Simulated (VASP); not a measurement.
MgAgF3, 5 atoms in the cell. It takes space group Cmmm (No. 65, orthorhombic). Conventional cell: a = 5.591 Å, b = 5.690 Å, c = 3.988 Å, α = 90.00°, β = 90.00°, γ = 90.00°. Around Mg (site symmetry mmm) lie 6 F at 1.99 Å. Around Ag (site symmetry mmm) lie 12 F at 2.80 to 2.84 Å. F (site symmetry mmm) has 2 Mg at 1.99 Å as nearest neighbours. F (site symmetry 2/m) is surrounded by 2 Mg at 1.99 Å. The cell comes from a database or a generator and needn't be the stable form of this composition. The cell isn't the ideal one: strain +0.0175 x Voigt [0, 0, 0, 1, 0, 0], atoms carried along.

* Program: VASP 6.6.1
* Task: single point
* Functional: PBEsol
* Potentials or basis: VASP PAW PBE potentials, release 64 (Mg, Ag, F)
* Cutoff: 520 eV
* k mesh: 8 × 8 × 8
* Occupations: gaussian, width 0.05 eV
* Spin: no spin polarisation
* Dipole correction: no
* Further INCAR settings: ALGO = Fast; EDIFF = 1e-07; NBANDS = 25

Potentials or basis: VASP PAW PBE potentials, release 64 (Mg, Ag, F).

Command:

```bash
$ cat potpaw_PBE.64/Mg/POTCAR potpaw_PBE.64/Ag/POTCAR potpaw_PBE.64/F/POTCAR > POTCAR
$ mpirun -np 1 vasp_std > vasp.out
```

Hardware: 1 thread of Intel(R) Xeon(R) Platinum 8559C (Emerald Rapids) (shared host).

Task: How long does it take, and how much memory?

Result: Wall time 90 s on 1 thread of Intel(R) Xeon(R) Platinum 8559C (Emerald Rapids), on a shared host, peak memory 0.28 GiB. Counts: scf iterations 15, k points 105.
